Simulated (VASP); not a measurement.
# TaRe (P1) in VASP: single point with PBEsol

Aim: the single point of TaRe with PBEsol.

All numbers are computed with VASP 6.6.1; they aren't measurements. Logs are shortened: lines on timing, memory, paths and dates and some standing lists are left out, and cuts for length are marked.

### Step 1. The cell of the first run

The typed cell holds 2 atoms: a = 2.791 Å, b = 2.791 Å, c = 4.444 Å, α = 90.00°, β = 90.00°, γ = 110.22°.

### Step 2. Single point, PBEsol (one atom moved)

File INCAR:

```
PREC = Accurate
ENCUT = 520
EDIFF = 1E-6
ISMEAR = 0
SIGMA = 0.1
LREAL = F
LASPH = T
NELM = 100
ALGO = Normal
ISIF = 2
LWAVE = F
LCHARG = F
GGA = PS
NBANDS = 16
```

File KPOINTS:

```
Automatic mesh
0
Gamma
  14 14 8
```

File POSCAR:

```
TaRe
1.0
    1.5963327900     -2.2893158474      0.0000000000
    1.5963327900      2.2893158474      0.0000000000
    0.0000000000      0.0000000000      4.4440933868
Ta Re
1 1
Direct
    0.5000000000      0.5000000000      0.5000000000
    0.0588785616     -0.0643285530     -0.0555703894
```

Potentials or basis: VASP PAW PBE potentials, release 64 (Ta_pv, Re).

Command:

```sh
> cat potpaw_PBE.64/Ta_pv/POTCAR potpaw_PBE.64/Re/POTCAR > POTCAR
> mpirun -np 1 vasp_std > vasp.out
```

OUTCAR:

```text
PREC = Accurate
   ENCUT = 520
   EDIFF = 1E-6
   ISMEAR = 0
   LREAL = F
   LASPH = T
   NELM = 100
   ISIF = 2
   GGA = PS

 ion  position               nearest neighbor table
   1  0.500  0.500  0.500-   2 2.55   2 2.56   2 2.82   2 2.95   2 2.96   2 3.18   2 3.24
   2  0.059  0.936  0.944-   1 2.55   1 2.56   1 2.82   1 2.95   1 2.96   1 3.18   1 3.24

  LATTYP: Found a base centered orthorhombic cell.
 ALAT       =     3.1926655800
 B/A-ratio  =     1.4341093923
 C/A-ratio  =     1.3919695864

  Lattice vectors:

 A1 = (   1.5963327900,  -2.2893158474,   0.0000000000)
 A2 = (   1.5963327900,   2.2893158474,   0.0000000000)
 A3 = (   0.0000000000,   0.0000000000,   4.4440933868)

Analysis of symmetry for initial positions (statically):
=====================================================================
 Subroutine PRICEL returns:
 Original cell was already a primitive cell.

 Routine SETGRP: Setting up the symmetry group for a
 base centered orthorhombic supercell.

 Subroutine GETGRP returns: Found  1 space group operations
 (whereof  1 operations were pure point group operations)
 out of a pool of  8 trial point group operations.

The static configuration has the point symmetry C_1 .

Analysis of symmetry for dynamics (positions and initial velocities):
=====================================================================
 Subroutine PRICEL returns:
 Original cell was already a primitive cell.

 Routine SETGRP: Setting up the symmetry group for a
 base centered orthorhombic supercell.

 Subroutine GETGRP returns: Found  1 space group operations
 (whereof  1 operations were pure point group operations)
 out of a pool of  8 trial point group operations.

The dynamic configuration has the point symmetry C_1 .

 Subroutine INISYM returns: Found  1 space group operations
 (whereof  1 operations are pure point group operations),
 and found     1 'primitive' translations

----------------------------------------------------------------------------------------

                                     Primitive cell

  volume of cell :      32.4820

  direct lattice vectors                    reciprocal lattice vectors
     1.596332790 -2.289315847  0.000000000     0.313217897 -0.218405862  0.000000000
     1.596332790  2.289315847  0.000000000     0.313217897  0.218405862  0.000000000
     0.000000000  0.000000000  4.444093387     0.000000000  0.000000000  0.225017774

  length of vectors
     2.790921967  2.790921967  4.444093387     0.381846267  0.381846267  0.225017774

  position of ions in fractional coordinates (direct lattice)
     0.500000000  0.500000000  0.500000000
     0.058878562  0.935671447  0.944429611

  ion indices of the primitive-cell ions
   primitive index   ion index
                 1           1
                 2           2

----------------------------------------------------------------------------------------

 KPOINTS: Automatic mesh

Automatic generation of k-mesh.
 Grid dimensions read from file:
 generate k-points for:   14   14    8

 Generating k-lattice:

  Cartesian coordinates                     Fractional coordinates (reciprocal lattice)
     0.022372707 -0.015600419  0.000000000     0.071428571  0.000000000  0.000000000
     0.022372707  0.015600419  0.000000000     0.000000000  0.071428571  0.000000000
     0.000000000  0.000000000  0.028127222     0.000000000  0.000000000  0.125000000

  Length of vectors
     0.027274733  0.027274733  0.028127222

  Shift w.r.t. Gamma in fractional coordinates (k-lattice)
     0.000000000  0.000000000  0.000000000

 Subroutine IBZKPT returns following result:
 ===========================================

 Found    788 irreducible k-points:

 Following reciprocal coordinates:
            Coordinates               Weight
  0.000000  0.000000  0.000000      1.000000
  0.071429  0.000000  0.000000      2.000000
  0.000000  0.071429  0.000000      2.000000
  0.142857 -0.000000  0.000000      2.000000
 -0.000000  0.142857  0.000000      2.000000
  0.214286  0.000000  0.000000      2.000000
[... 16 lines left out ...]
  0.357143  0.071429  0.000000      2.000000
  0.071429  0.357143  0.000000      2.000000
 [... further k-points ...]
   k-points           NKPTS =    788   k-points in BZ     NKDIM =    788   number of bands    NBANDS=     16
   number of dos      NEDOS =    301   number of ions     NIONS =      2
   total plane-waves  NPLWV =  20736
   dimension x,y,z NGX =    24 NGY =   24 NGZ =   36
   dimension x,y,z NGXF=    48 NGYF=   48 NGZF=   72
   ions per type =               1   1
   NGX,Y,Z   is equivalent  to a cutoff of  14.30, 14.30, 13.47 a.u.
   NGXF,Y,Z  is equivalent  to a cutoff of  28.59, 28.59, 26.93 a.u.
 SYSTEM =  unknown system
   PREC   = accura    normal or accurate (medium, high low for compatibility)
   ISTART =      0    job   : 0-new  1-cont  2-samecut
   ICHARG =      2    charge: 1-file 2-atom 10-const
   ISPIN  =      1    spin polarized calculation?
   LNONCOLLINEAR =      F non collinear calculations
   LSORBIT =      F    spin-orbit coupling
   LASPH  =      T    aspherical Exc in radial PAW
   ENCUT  =  520.0 eV  38.22 Ry    6.18 a.u.   5.19  5.19  8.26*2*pi/ulx,y,z
   NELM   =    100;   NELMIN=  2; NELMDL= -5     # of ELM steps
   EDIFF  = 0.1E-05   stopping-criterion for ELM
   LREAL  =      F    real-space projection
   EDIFFG = 0.1E-04   stopping-criterion for IOM
   NSW    =      0    number of steps for IOM
   IBRION =     -1    ionic relax: 0-MD 1-quasi-New 2-CG
   NFREE  =      0    steps in history (QN), initial steepest desc. (CG)
   ISIF   =      2    stress and relaxation
   ISYM   =      2    0-nonsym 1-usesym 2-fastsym
   POTIM  = 0.5000    time-step for ionic-motion
   TEBEG  =    0.0;   TEEND  =   0.0 temperature during run
   PSTRESS=    0.0 pullay stress
   NELECT =      18.0000    total number of electrons
   NUPDOWN=      -1.0000    fix difference up-down
   EMIN   =  10.00;   EMAX   =-10.00  energy-range for DOS
   EFERMI =   0.00;   METHOD = LEGACY
   ISMEAR =     0;   SIGMA  =   0.10  broadening in eV -4-tet -1-fermi 0-gaus
   EFERMI_NEDOS =   21; number of points for ismear=-14 and -15
   IALGO  =     38    algorithm
   IMIX   =      4    mixing-type and parameters
     AMIX     =   0.40;   BMIX     =  1.00
     AMIX_MAG =   1.60;   BMIX_MAG =  1.00
  volume/ion in A,a.u.               =      16.24       109.60
  Fermi-wavevector in a.u.,A,eV,Ry     =   1.344678  2.541073 24.601487  1.808158
  Thomas-Fermi vector in A             =   2.472652
   LORBIT       =      0    0 simple, 1 ext, 2 COOP (PROOUT), +10 PAW based schemes
   GGA     = PS    functional components
   LHFCALC =     F    Hartree Fock is set to
   AEXX    =    0.0000 exact exchange contribution
   IVDW    =     0    specifies the selected vdW correction
   LEPSILON=     F    determine dielectric tensor
   LRPA    =     F    only Hartree local field effects (RPA)
 non-spin polarized calculation
 Gauss-broadening in eV      SIGMA  =   0.10
  energy-cutoff  :      520.00
  volume of cell :       32.48
 maximum number of plane-waves:       886
 NGX is ok and might be reduce to    24
   NGX = 11   NGY = 11   NGZ = 17

 number of electron      18.0000000 magnetization

 Free energy of the ion-electron system (eV)
  ---------------------------------------------------
  ext. energy  EPLUGINS =         0.00000000
  ---------------------------------------------------
  free energy    TOTEN  =       -25.61359767 eV

  energy without entropy =      -25.60611827  energy(sigma->0) =      -25.60985797

 E-fermi :   6.9558     XC(G=0): -13.2358

 val. band max:        6.9552509515   @ k =  -0.2143   0.2857  -0.2500
 cond. band min:       6.9579894018   @ k =  -0.2143  -0.0000   0.1250
 fundamental gap:      0.0027384504
 Fermi energy:         6.9558326652

 k-point     1 :       0.0000    0.0000    0.0000
  band No.  band energies     occupation
      1     -27.2982      2.00000
      2     -26.7504      2.00000
      3     -26.5606      2.00000
      4      -2.3885      2.00000
      5       0.8560      2.00000
      6       3.2994      2.00000
[... 8 lines left out ...]
     15      13.2945      0.00000
     16      17.0062      0.00000

 k-point     2 :       0.0714    0.0000    0.0000
  band No.  band energies     occupation
      1     -27.2928      2.00000
      2     -26.7839      2.00000
      3     -26.5893      2.00000
      4      -2.2086      2.00000
      5       1.0225      2.00000
      6       3.3254      2.00000
[... 8 lines left out ...]
     15      13.6606      0.00000
     16      16.9919      0.00000

 k-point     3 :       0.0000    0.0714    0.0000
  band No.  band energies     occupation
      1     -27.2928      2.00000
      2     -26.7840      2.00000
      3     -26.5892      2.00000
      4      -2.2086      2.00000
      5       1.0216      2.00000
      6       3.3262      2.00000
[... 8 lines left out ...]
     15      13.6551      0.00000
     16      16.9901      0.00000

 k-point     4 :       0.1429   -0.0000    0.0000
  band No.  band energies     occupation
      1     -27.2775      2.00000
      2     -26.9104      2.00000
      3     -26.6344      2.00000
      4      -1.6916      2.00000
      5       1.4767      2.00000
      6       3.3769      2.00000
[... 8 lines left out ...]
     15      14.6295      0.00000
     16      16.8187      0.00000
[... 324 lines left out ...]
 k-point    22 :       0.0714    0.2857    0.0000
  band No.  band energies     occupation
      1     -27.3934      2.00000
      2     -27.2246      2.00000
      3     -26.7550      2.00000
      4       0.4834      2.00000
      5       2.4531      2.00000
      6       3.9462      2.00000
[... 8 lines left out ...]
     15      14.9045      0.00000
     16      17.7416      0.00000

 k-point    23 :       0.3571    0.0714    0.0000
  band No.  band energies     occupation
      1     -27.5925      2.00000
      2     -27.2027      2.00000
      3     -26.7648      2.00000
      4       1.2733      2.00000
      5       2.4055      2.00000
      6       3.7946      2.00000
[... 8 lines left out ...]
     15      14.7534      0.00000
     16      17.2652      0.00000

 k-point    24 :       0.0714    0.3571    0.0000
  band No.  band energies     occupation
      1     -27.5926      2.00000
      2     -27.2024      2.00000
      3     -26.7645      2.00000
      4       1.2699      2.00000
      5       2.3993      2.00000
      6       3.7709      2.00000
[... 8 lines left out ...]
     15      14.7578      0.00000
     16      17.2631      0.00000

 [... further k-points ...]

------------------------ aborting loop because EDIFF is reached ----------------------------------------

  FORCE on cell =-STRESS in cart. coord.  units (eV):
  Direction    XX          YY          ZZ          XY          YZ          ZX
  --------------------------------------------------------------------------------------
  -------------------------------------------------------------------------------------
  Total        0.3051505      0.8568775      1.8855017     -0.0112123      1.6086270      0.0348597
  in kB       15.0515873     42.2655972     93.0026207     -0.5530472     79.3457410      1.7194571
  external PRESSURE =      50.1066017 kB  Pullay stress =       0.0000000 kB

 VOLUME and BASIS-vectors are now :
 -----------------------------------------------------------------------------
  energy-cutoff  :      520.00
  volume of cell :       32.48
      direct lattice vectors                 reciprocal lattice vectors
     1.596332790 -2.289315847  0.000000000     0.313217897 -0.218405862  0.000000000
     1.596332790  2.289315847  0.000000000     0.313217897  0.218405862  0.000000000
     0.000000000  0.000000000  4.444093387     0.000000000  0.000000000  0.225017774

 POSITION                                       TOTAL-FORCE (eV/Angst)
 -----------------------------------------------------------------------------------
      1.59633      0.00000      2.22205        -0.058384     -1.765404     -3.349821
      1.58763      2.00726      4.19713         0.058384      1.765404      3.349821
 -----------------------------------------------------------------------------------
    total drift:                               -0.000012      0.000215      0.000209

  FREE ENERGIE OF THE ION-ELECTRON SYSTEM (eV)
  ---------------------------------------------------
  free  energy   TOTEN  =       -25.6135976682 eV

  energy  without entropy=      -25.6061182653  energy(sigma->0) =      -25.60985797
```

Wall time 6.5 min (1 thread of Intel Xeon Platinum 8259CL at 2.50GHz (Skylake/Cascade Lake), shared host); peak memory 0.54 GiB.

What came out:

```yaml
Free_energy: -25.6136 eV
Pressure: 5.0 GPa
Largest_force: 3.787 eV/Å
Band_gap_on_the_k_mesh: zero (bands 9 and 10 overlap by 3.03 eV)
```

Forces in eV/Å, atoms in the order of the input:
```
Ta  -0.058 -1.765 -3.350
Re   0.058  1.765  3.350
```

Stress tensor (GPa, compression positive):
```
 1.51 -0.06  0.17
-0.06  4.23  7.93
 0.17  7.93  9.30
```

Levels at points of the mesh, in eV from the Fermi level:
```tsv
k point	band 7	band 8	band 9	band 10	band 11	band 12
(0.00, 0.00, 0.00)	-1.60	-1.23	-0.39	0.75	0.94	1.89
(0.50, 0.00, 0.00)	-2.39	-2.06	-1.06	0.12	1.63	4.02
(0.00, 0.50, 0.00)	-2.37	-2.02	-1.05	0.12	1.63	4.01
(0.50, 0.50, 0.00)	-3.55	0.31	2.08	2.83	3.53	5.33
(0.00, 0.00, 0.50)	-2.86	-1.63	-0.26	0.43	0.47	0.59
(0.50, 0.00, 0.50)	-2.76	0.44	0.92	1.12	1.56	3.51
(0.00, 0.50, 0.50)	-2.78	0.43	0.92	1.14	1.56	3.51
(0.50, 0.50, 0.50)	-2.63	-1.90	-0.12	1.09	1.85	3.60
```

Caveat: the cell differs from its parent crystal (one atom moved); the cell stands under pressure; the PAW data sets were made with another functional, which shifts forces and pressure a little; spin-orbit coupling is left out, which moves the levels of the heavy elements.
